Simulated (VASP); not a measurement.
# Ba2NF (R-3m) in VASP: further runs

Ba2NF is run at these levels: r2SCAN; tasks: single point.

All numbers are computed with VASP 6.6.1; they aren't measurements. Logs are shortened: lines on timing, memory, paths and dates and some standing lists are left out, and cuts for length are marked.

## 1. The cell of the first run

The structure is trigonal, space group R-3m (No. 166). The conventional cell has a = 3.849 Å, b = 3.849 Å, c = 18.686 Å, α = 90.00°, β = 90.00°, γ = 120.00°. Ba (site symmetry 3m) has 3 N at 2.66 Å and 3 F at 2.76 Å within 3.5 Å. Within 3.5 Å of N (site symmetry -3m) lie 6 Ba at 2.66 Å. F (site symmetry -3m) has 6 Ba at 2.76 Å within 3.6 Å.

## 2. Single point, r2SCAN

Contents of POSCAR:

```
Ba2NF
1.0
    1.9245073724      1.1111148495      6.2285945620
   -1.9245073724      1.1111148495      6.2285945620
    0.0000000000     -2.2222296991      6.2285945620
Ba N F
2 1 1
Direct
    0.7546265750      0.7546265750      0.7546265750
    0.2453734250      0.2453734250      0.2453734250
    0.5000000000      0.5000000000      0.5000000000
    0.0000000000      0.0000000000      0.0000000000
```

Contents of INCAR.step1:

```
PREC = Accurate
ENCUT = 520
ISMEAR = 0
SIGMA = 0.01
LREAL = F
LASPH = T
NELM = 100
NBANDS = 24
GGA = PE
ALGO = Normal
EDIFF = 1E-4
LWAVE = T
LCHARG = F
```

Contents of INCAR.step2:

```
PREC = Accurate
ENCUT = 520
EDIFF = 1E-6
ISMEAR = 0
SIGMA = 0.01
LREAL = F
LASPH = T
NELM = 100
ALGO = Normal
ISIF = 2
LWAVE = F
LCHARG = T
METAGGA = R2SCAN
LMIXTAU = T
LELF = T
LVHAR = T
NBANDS = 24
ISTART = 1
```

Contents of KPOINTS:

```
regular mesh
0
Gamma
  6 6 6
```

Potentials or basis: VASP PAW PBE potentials, release 64 (Ba_sv, N, F).

Command:

```
> cat potpaw_PBE.64/Ba_sv/POTCAR potpaw_PBE.64/N/POTCAR potpaw_PBE.64/F/POTCAR > POTCAR
> cp INCAR.step1 INCAR
> mpirun -np 1 vasp_std > vasp.out
> cp INCAR.step2 INCAR
> mpirun -np 1 vasp_std > vasp.out
```

OUTCAR:

```text
PREC = Accurate
   ENCUT = 520
   EDIFF = 1E-6
   ISMEAR = 0
   LREAL = F
   LASPH = T
   NELM = 100
   ISIF = 2
   METAGGA = R2SCAN
   ISTART = 1

 ion  position               nearest neighbor table
   1  0.755  0.755  0.755-   3 2.66   3 2.66   3 2.66   4 2.76   4 2.76   4 2.76   2 3.69   2 3.69
                             2 3.69   2 3.97   2 3.97   2 3.97
   2  0.245  0.245  0.245-   3 2.66   3 2.66   3 2.66   4 2.76   4 2.76   4 2.76   1 3.69   1 3.69
                             1 3.69   1 3.97   1 3.97   1 3.97
   3  0.500  0.500  0.500-   2 2.66   2 2.66   1 2.66   1 2.66   2 2.66   1 2.66
   4  0.000  0.000  0.000-   1 2.76   1 2.76   2 2.76   2 2.76   1 2.76   2 2.76

  LATTYP: Found a trigonal (rhomboedric) cell.
 ALAT       =     6.6131456247
 COS(alpha) =     0.8306235674

  Lattice vectors:

 A1 = (   1.9245073724,   1.1111148495,   6.2285945620)
 A2 = (  -1.9245073724,   1.1111148495,   6.2285945620)
 A3 = (   0.0000000000,  -2.2222296991,   6.2285945620)

Analysis of symmetry for initial positions (statically):
=====================================================================
 Subroutine PRICEL returns:
 Original cell was already a primitive cell.

 Routine SETGRP: Setting up the symmetry group for a
 trigonal (rhombohedral) supercell.

 Subroutine GETGRP returns: Found 12 space group operations
 (whereof 12 operations were pure point group operations)
 out of a pool of 12 trial point group operations.

The static configuration has the point symmetry D_3d.

Analysis of symmetry for dynamics (positions and initial velocities):
=====================================================================
 Subroutine PRICEL returns:
 Original cell was already a primitive cell.

 Routine SETGRP: Setting up the symmetry group for a
 trigonal (rhombohedral) supercell.

 Subroutine GETGRP returns: Found 12 space group operations
 (whereof 12 operations were pure point group operations)
 out of a pool of 12 trial point group operations.

The dynamic configuration has the point symmetry D_3d.

 Subroutine INISYM returns: Found 12 space group operations
 (whereof 12 operations are pure point group operations),
 and found     1 'primitive' translations

----------------------------------------------------------------------------------------

                                     Primitive cell

  volume of cell :      79.9134

  direct lattice vectors                    reciprocal lattice vectors
     1.924507372  1.111114850  6.228594562     0.259806747  0.149999495  0.053516621
    -1.924507372  1.111114850  6.228594562    -0.259806747  0.149999495  0.053516621
     0.000000000 -2.222229699  6.228594562     0.000000000 -0.299998991  0.053516621

  length of vectors
     6.613145625  6.613145625  6.613145625     0.304735005  0.304735005  0.304735005

  position of ions in fractional coordinates (direct lattice)
     0.754626575  0.754626575  0.754626575
     0.245373425  0.245373425  0.245373425
     0.500000000  0.500000000  0.500000000
     0.000000000  0.000000000  0.000000000

  ion indices of the primitive-cell ions
   primitive index   ion index
                 1           1
                 2           2
                 3           3
                 4           4

----------------------------------------------------------------------------------------

 KPOINTS: regular mesh

Automatic generation of k-mesh.
 Grid dimensions read from file:
 generate k-points for:    6    6    6

 Generating k-lattice:

  Cartesian coordinates                     Fractional coordinates (reciprocal lattice)
     0.043301124  0.024999916  0.008919437     0.166666667 -0.000000000  0.000000000
    -0.043301124  0.024999916  0.008919437    -0.000000000  0.166666667  0.000000000
     0.000000000 -0.049999832  0.008919437     0.000000000  0.000000000  0.166666667

  Length of vectors
     0.050789167  0.050789167  0.050789167

  Shift w.r.t. Gamma in fractional coordinates (k-lattice)
     0.000000000  0.000000000  0.000000000

 Subroutine IBZKPT returns following result:
 ===========================================

 Found     32 irreducible k-points:

 Following reciprocal coordinates:
            Coordinates               Weight
  0.000000  0.000000  0.000000      1.000000
  0.166667 -0.000000  0.000000      6.000000
  0.333333  0.000000  0.000000      6.000000
  0.500000  0.000000  0.000000      3.000000
  0.166667  0.166667  0.000000      6.000000
  0.333333  0.166667  0.000000     12.000000
[... 16 lines left out ...]
  0.500000  0.500000  0.166667      6.000000
 -0.333333  0.500000  0.166667     12.000000
 [... further k-points ...]
   k-points           NKPTS =     32   k-points in BZ     NKDIM =     32   number of bands    NBANDS=     24
   number of dos      NEDOS =    301   number of ions     NIONS =      4
   total plane-waves  NPLWV = 125000
   dimension x,y,z NGX =    50 NGY =   50 NGZ =   50
   dimension x,y,z NGXF=   100 NGYF=  100 NGZF=  100
   ions per type =               2   1   1
   NGX,Y,Z   is equivalent  to a cutoff of  12.57, 12.57, 12.57 a.u.
   NGXF,Y,Z  is equivalent  to a cutoff of  25.14, 25.14, 25.14 a.u.
 SYSTEM =  unknown system
   PREC   = accura    normal or accurate (medium, high low for compatibility)
   ISTART =      1    job   : 0-new  1-cont  2-samecut
   ICHARG =      0    charge: 1-file 2-atom 10-const
   ISPIN  =      1    spin polarized calculation?
   LNONCOLLINEAR =      F non collinear calculations
   LSORBIT =      F    spin-orbit coupling
   LASPH  =      T    aspherical Exc in radial PAW
   ENCUT  =  520.0 eV  38.22 Ry    6.18 a.u.  12.30 12.30 12.30*2*pi/ulx,y,z
   NELM   =    100;   NELMIN=  2; NELMDL=  0     # of ELM steps
   EDIFF  = 0.1E-05   stopping-criterion for ELM
   LREAL  =      F    real-space projection
   EDIFFG = 0.1E-04   stopping-criterion for IOM
   NSW    =      0    number of steps for IOM
   IBRION =     -1    ionic relax: 0-MD 1-quasi-New 2-CG
   NFREE  =      0    steps in history (QN), initial steepest desc. (CG)
   ISIF   =      2    stress and relaxation
   ISYM   =      2    0-nonsym 1-usesym 2-fastsym
   POTIM  = 0.5000    time-step for ionic-motion
   TEBEG  =    0.0;   TEEND  =   0.0 temperature during run
   PSTRESS=    0.0 pullay stress
   NELECT =      32.0000    total number of electrons
   NUPDOWN=      -1.0000    fix difference up-down
   EMIN   =  10.00;   EMAX   =-10.00  energy-range for DOS
   EFERMI =   0.00;   METHOD = LEGACY
   ISMEAR =     0;   SIGMA  =   0.01  broadening in eV -4-tet -1-fermi 0-gaus
   EFERMI_NEDOS =   21; number of points for ismear=-14 and -15
   IALGO  =     38    algorithm
   IMIX   =      4    mixing-type and parameters
     AMIX     =   0.40;   BMIX     =  1.00
     AMIX_MAG =   1.60;   BMIX_MAG =  1.00
  volume/ion in A,a.u.               =      19.98       134.82
  Fermi-wavevector in a.u.,A,eV,Ry     =   1.206660  2.280257 19.810465  1.456028
  Thomas-Fermi vector in A             =   2.342321
   LORBIT       =      0    0 simple, 1 ext, 2 COOP (PROOUT), +10 PAW based schemes
   METAGGA = R2SCAN    functional components
   LHFCALC =     F    Hartree Fock is set to
   AEXX    =    0.0000 exact exchange contribution
   IVDW    =     0    specifies the selected vdW correction
   LEPSILON=     F    determine dielectric tensor
   LRPA    =     F    only Hartree local field effects (RPA)
 non-spin polarized calculation
 Gauss-broadening in eV      SIGMA  =   0.01
  energy-cutoff  :      520.00
  volume of cell :       79.91
 maximum number of plane-waves:      2168
 NGX is ok and might be reduce to    50
   NGX = 25   NGY = 25   NGZ = 25

 number of electron      31.9999999 magnetization

 Free energy of the ion-electron system (eV)
  ---------------------------------------------------
  ext. energy  EPLUGINS =         0.00000000
  ---------------------------------------------------
  free energy    TOTEN  =       -72.35591901 eV

  energy without entropy =      -72.35591901  energy(sigma->0) =      -72.35591901

 E-fermi :   3.4906     XC(G=0): -10.4967

 val. band max:        3.4251679887   @ k =   0.5000   0.5000   0.0000
 cond. band min:       4.2353809695   @ k =   0.5000   0.5000   0.0000
 fundamental gap:      0.8102129807
 Fermi energy:         3.4905574490

 k-point     1 :       0.0000    0.0000    0.0000
  band No.  band energies     occupation
      1     -24.5228      2.00000
      2     -24.0002      2.00000
      3     -22.1179      2.00000
      4     -10.8988      2.00000
      5      -8.4806      2.00000
      6      -8.4806      2.00000
[... 16 lines left out ...]
     23       9.8077      0.00000
     24      10.2796      0.00000

 k-point     2 :       0.1667   -0.0000    0.0000
  band No.  band energies     occupation
      1     -24.4221      2.00000
      2     -23.9749      2.00000
      3     -22.1576      2.00000
      4     -10.8650      2.00000
      5      -9.0185      2.00000
      6      -8.6992      2.00000
[... 16 lines left out ...]
     23      10.0128      0.00000
     24      10.6012      0.00000

 k-point     3 :       0.3333    0.0000    0.0000
  band No.  band energies     occupation
      1     -24.1876      2.00000
      2     -23.9351      2.00000
      3     -22.2583      2.00000
      4     -10.8758      2.00000
      5      -9.7302      2.00000
      6      -9.1172      2.00000
[... 16 lines left out ...]
     23      10.8580      0.00000
     24      11.2240      0.00000
[... 514 lines left out ...]
 k-point    23 :       0.5000    0.5000    0.1667
  band No.  band energies     occupation
      1     -24.1132      2.00000
      2     -24.0171      2.00000
      3     -22.2518      2.00000
      4     -10.9497      2.00000
      5      -9.7172      2.00000
      6      -9.0053      2.00000
[... 16 lines left out ...]
     23      11.2553      0.00000
     24      11.3278      0.00000

 k-point    24 :      -0.3333    0.5000    0.1667
  band No.  band energies     occupation
      1     -24.0040      2.00000
      2     -23.9667      2.00000
      3     -22.3230      2.00000
      4     -11.0346      2.00000
      5      -9.8689      2.00000
      6      -9.2058      2.00000
[... 16 lines left out ...]
     23      11.5207      0.00000
     24      11.8112      0.00000

 [... further k-points ...]

------------------------ aborting loop because EDIFF is reached ----------------------------------------

  FORCE on cell =-STRESS in cart. coord.  units (eV):
  Direction    XX          YY          ZZ          XY          YZ          ZX
  --------------------------------------------------------------------------------------
  -------------------------------------------------------------------------------------
  Total        6.0349361      6.0349361      6.0928961      0.0000000     -0.0000000     -0.0000000
  in kB      120.9938827    120.9938827    122.1559181      0.0000000     -0.0000000     -0.0000000
  external PRESSURE =     121.3812278 kB  Pullay stress =       0.0000000 kB

 VOLUME and BASIS-vectors are now :
 -----------------------------------------------------------------------------
  energy-cutoff  :      520.00
  volume of cell :       79.91
      direct lattice vectors                 reciprocal lattice vectors
     1.924507372  1.111114850  6.228594562     0.259806747  0.149999495  0.053516621
    -1.924507372  1.111114850  6.228594562    -0.259806747  0.149999495  0.053516621
     0.000000000 -2.222229699  6.228594562     0.000000000 -0.299998991  0.053516621

 POSITION                                       TOTAL-FORCE (eV/Angst)
 -----------------------------------------------------------------------------------
      0.00000     -0.00000     14.10079         0.000000      0.000000     -0.183841
      0.00000     -0.00000      4.58499         0.000000     -0.000000      0.183841
      0.00000     -0.00000      9.34289        -0.000000      0.000000     -0.000000
      0.00000      0.00000      0.00000         0.000000      0.000000     -0.000000
 -----------------------------------------------------------------------------------
    total drift:                                0.000000      0.000000     -0.000000

  FREE ENERGIE OF THE ION-ELECTRON SYSTEM (eV)
  ---------------------------------------------------
  free  energy   TOTEN  =       -72.3559190126 eV

  energy  without entropy=      -72.3559190126  energy(sigma->0) =      -72.35591901
```

Wall time 7.2 min (1 thread of AMD EPYC 9R45 (Zen 5), shared host); peak memory 0.39 GiB.

What came out:

| Item | Value |
| --- | --- |
| Free energy | -72.3559 eV |
| Pressure | 12.1 GPa |
| Largest force | 0.184 eV/Å |
| Band gap on the k mesh | 0.81 eV |

Forces in eV/Å, atoms in the order of the input:
```
Ba   0.000  0.000 -0.184
Ba   0.000  0.000  0.184
N    0.000  0.000  0.000
F    0.000  0.000  0.000
```

Stress tensor (GPa, compression positive):
```
12.10  0.00  0.00
 0.00 12.10  0.00
 0.00  0.00 12.22
```

Caveat: the cell stands under pressure; the PAW data sets were made with another functional, which shifts forces and pressure a little; spin-orbit coupling is left out, which moves the levels of the heavy elements. A k mesh can miss the band edges.

## 3. Single point, r2SCAN

POSCAR is that of step 2.

Contents of INCAR.step1:

```
SYSTEM = Ba2NF
ALGO     = Normal         ! electronic algorithm
EDIFF    = 1E-4           ! SCF threshold, eV
ENCUT    = 520            ! plane-wave cutoff, eV
GGA      = PE             ! functional
ISMEAR   = 0              ! smearing method
LASPH    = .True.         ! aspherical terms in the spheres
LCHARG   = .False.        ! write CHGCAR
LREAL    = .False.        ! projectors in reciprocal space
LWAVE    = .True.         ! write WAVECAR
NBANDS   = 24             ! bands
NELM     = 80             ! most SCF steps
PREC     = Accurate       ! precision mode
SIGMA    = 0.01           ! smearing width, eV
```

Contents of INCAR.step2:

```
SYSTEM = Ba2NF
ALGO     = Normal         ! electronic algorithm
EDIFF    = 1E-6           ! SCF threshold, eV
ENCUT    = 520            ! plane-wave cutoff, eV
ISIF     = 2              ! what is computed and relaxed
ISMEAR   = 0              ! smearing method
ISTART   = 1            
LASPH    = .True.         ! aspherical terms in the spheres
LCHARG   = .True.         ! write CHGCAR
LELF     = .True.         ! ELF
LMIXTAU  = .True.       
LREAL    = .False.        ! projectors in reciprocal space
LVHAR    = .True.       
LWAVE    = .False.        ! write WAVECAR
METAGGA  = R2SCAN         ! meta-GGA
NBANDS   = 24             ! bands
NELM     = 80             ! most SCF steps
PREC     = Accurate       ! precision mode
SIGMA    = 0.01           ! smearing width, eV
```

Contents of KPOINTS:

```
k-points
0
Gamma
  6 6 6
  0 0 0
```

Potentials or basis: VASP PAW PBE potentials, release 64 (Ba_sv, N, F).

Command:

```
> cat potpaw_PBE.64/Ba_sv/POTCAR potpaw_PBE.64/N/POTCAR potpaw_PBE.64/F/POTCAR > POTCAR
> cp INCAR.step1 INCAR
> mpirun -np 1 vasp_std > vasp.out
> cp INCAR.step2 INCAR
> mpirun -np 1 vasp_std > vasp.out
```

Run time: 8 min. Hardware: 1 thread of AMD EPYC 9R45 (Zen 5), shared host; peak memory 0.39 GiB.

It converged, with:

```
Free energy            : -72.3559 eV
Pressure               : 12.1 GPa
Largest force          : 0.184 eV/Å
Band gap on the k mesh : 0.81 eV
```

Forces on the atoms (eV/Å):
```
Ba   0.000  0.000 -0.184
Ba   0.000  0.000  0.184
N    0.000  0.000  0.000
F    0.000  0.000  0.000
```

Stress tensor (GPa, compression positive):
```
12.10  0.00  0.00
 0.00 12.10  0.00
 0.00  0.00 12.22
```

Levels at points of the mesh, in eV from the valence-band top:
```csv
k point,band 14,band 15,band 16,band 17,band 18,band 19
"(0.00, 0.00, 0.00)",-1.23,-0.57,-0.57,2.96,3.78,3.78
"(0.50, 0.00, 0.00)",-0.81,-0.28,-0.05,2.29,3.20,4.85
"(0.50, 0.50, 0.00)",-0.80,-0.25,0.00,0.81,4.37,5.31
"(0.50, 0.50, 0.50)",-1.37,-0.69,-0.69,3.18,3.73,4.72
```

Caveat: the cell stands under pressure; the PAW data sets were made with another functional, which shifts forces and pressure a little; spin-orbit coupling is left out, which moves the levels of the heavy elements.

## 4. Single point, r2SCAN

This run uses another cell than the first one, of 20.65 Å³/atom.

Contents of POSCAR:

```
Ba2NF
1.0
    1.9408137957      1.1205293674      6.3315435740
   -1.9408137957      1.1205293674      6.3315435740
    0.0000000000     -2.2410587348      6.3315435740
Ba N F
2 1 1
Direct
    0.7553794881      0.7553794881      0.7553794881
    0.2446205119      0.2446205119      0.2446205119
    0.5000000000      0.5000000000      0.5000000000
    0.0000000000      0.0000000000      0.0000000000
```

Contents of INCAR.step1:

```
PREC = Accurate ; ENCUT = 520
ISMEAR = 0 ; SIGMA = 0.01
LREAL = F ; LASPH = T
NELM = 100 ; NBANDS = 24
GGA = PE ; ALGO = Normal
EDIFF = 1E-4 ; LWAVE = T
LCHARG = F
```

Contents of INCAR.step2:

```
PREC = Accurate ; ENCUT = 520
EDIFF = 1E-7 ; ISMEAR = 0
SIGMA = 0.01 ; LREAL = F
LASPH = T ; NELM = 100
ALGO = Normal ; ISIF = 2
LWAVE = F ; LCHARG = T
METAGGA = R2SCAN ; LMIXTAU = T
LELF = T ; LVHAR = T
NBANDS = 24 ; ISTART = 1
```

Contents of KPOINTS:

```
Automatic mesh
0
Gamma
  6 6 6
```

Command:

```
> cat potpaw_PBE.64/Ba_sv/POTCAR potpaw_PBE.64/N/POTCAR potpaw_PBE.64/F/POTCAR > POTCAR
> cp INCAR.step1 INCAR
> mpirun -np 1 vasp_std > vasp.out
> cp INCAR.step2 INCAR
> mpirun -np 1 vasp_std > vasp.out
```

It took 7.9 min on 1 thread of AMD EPYC 9R45 (Zen 5), shared host; peak memory 0.39 GiB.

Results (log left out):

```yaml
Free_energy: -72.5297 eV
Pressure: 8.9 GPa
Largest_force: 0.175 eV/Å
Band_gap_on_the_k_mesh: 0.91 eV
```

Forces in eV/Å, atoms in the order of the input:
```
Ba   0.000  0.000 -0.175
Ba   0.000  0.000  0.175
N    0.000  0.000  0.000
F    0.000  0.000  0.000
```

Stress tensor (GPa, compression positive):
```
8.84 0.00 0.00
0.00 8.84 0.00
0.00 0.00 8.94
```

Levels at points of the mesh, in eV from the valence-band top:
| k point | band 12 | band 13 | band 14 | band 15 | band 16 | band 17 | band 18 | band 19 | band 20 | band 21 |
| --- | --- | --- | --- | --- | --- | --- | --- | --- | --- | --- |
| (0.00, 0.00, 0.00) | -6.03 | -6.03 | -1.19 | -0.52 | -0.52 | 2.75 | 3.81 | 3.81 | 3.86 | 4.62 |
| (0.50, 0.00, 0.00) | -5.88 | -5.72 | -0.79 | -0.25 | -0.05 | 2.27 | 3.22 | 4.75 | 5.84 | 7.00 |
| (0.50, 0.50, 0.00) | -5.99 | -5.91 | -0.77 | -0.22 | 0.00 | 0.91 | 4.29 | 5.12 | 6.46 | 6.49 |
| (0.50, 0.50, 0.50) | -6.02 | -6.00 | -1.33 | -0.63 | -0.63 | 3.19 | 3.60 | 4.66 | 4.66 | 5.02 |

Caveat: the cell stands under pressure; the PAW data sets were made with another functional, which shifts forces and pressure a little; spin-orbit coupling is left out, which moves the levels of the heavy elements.
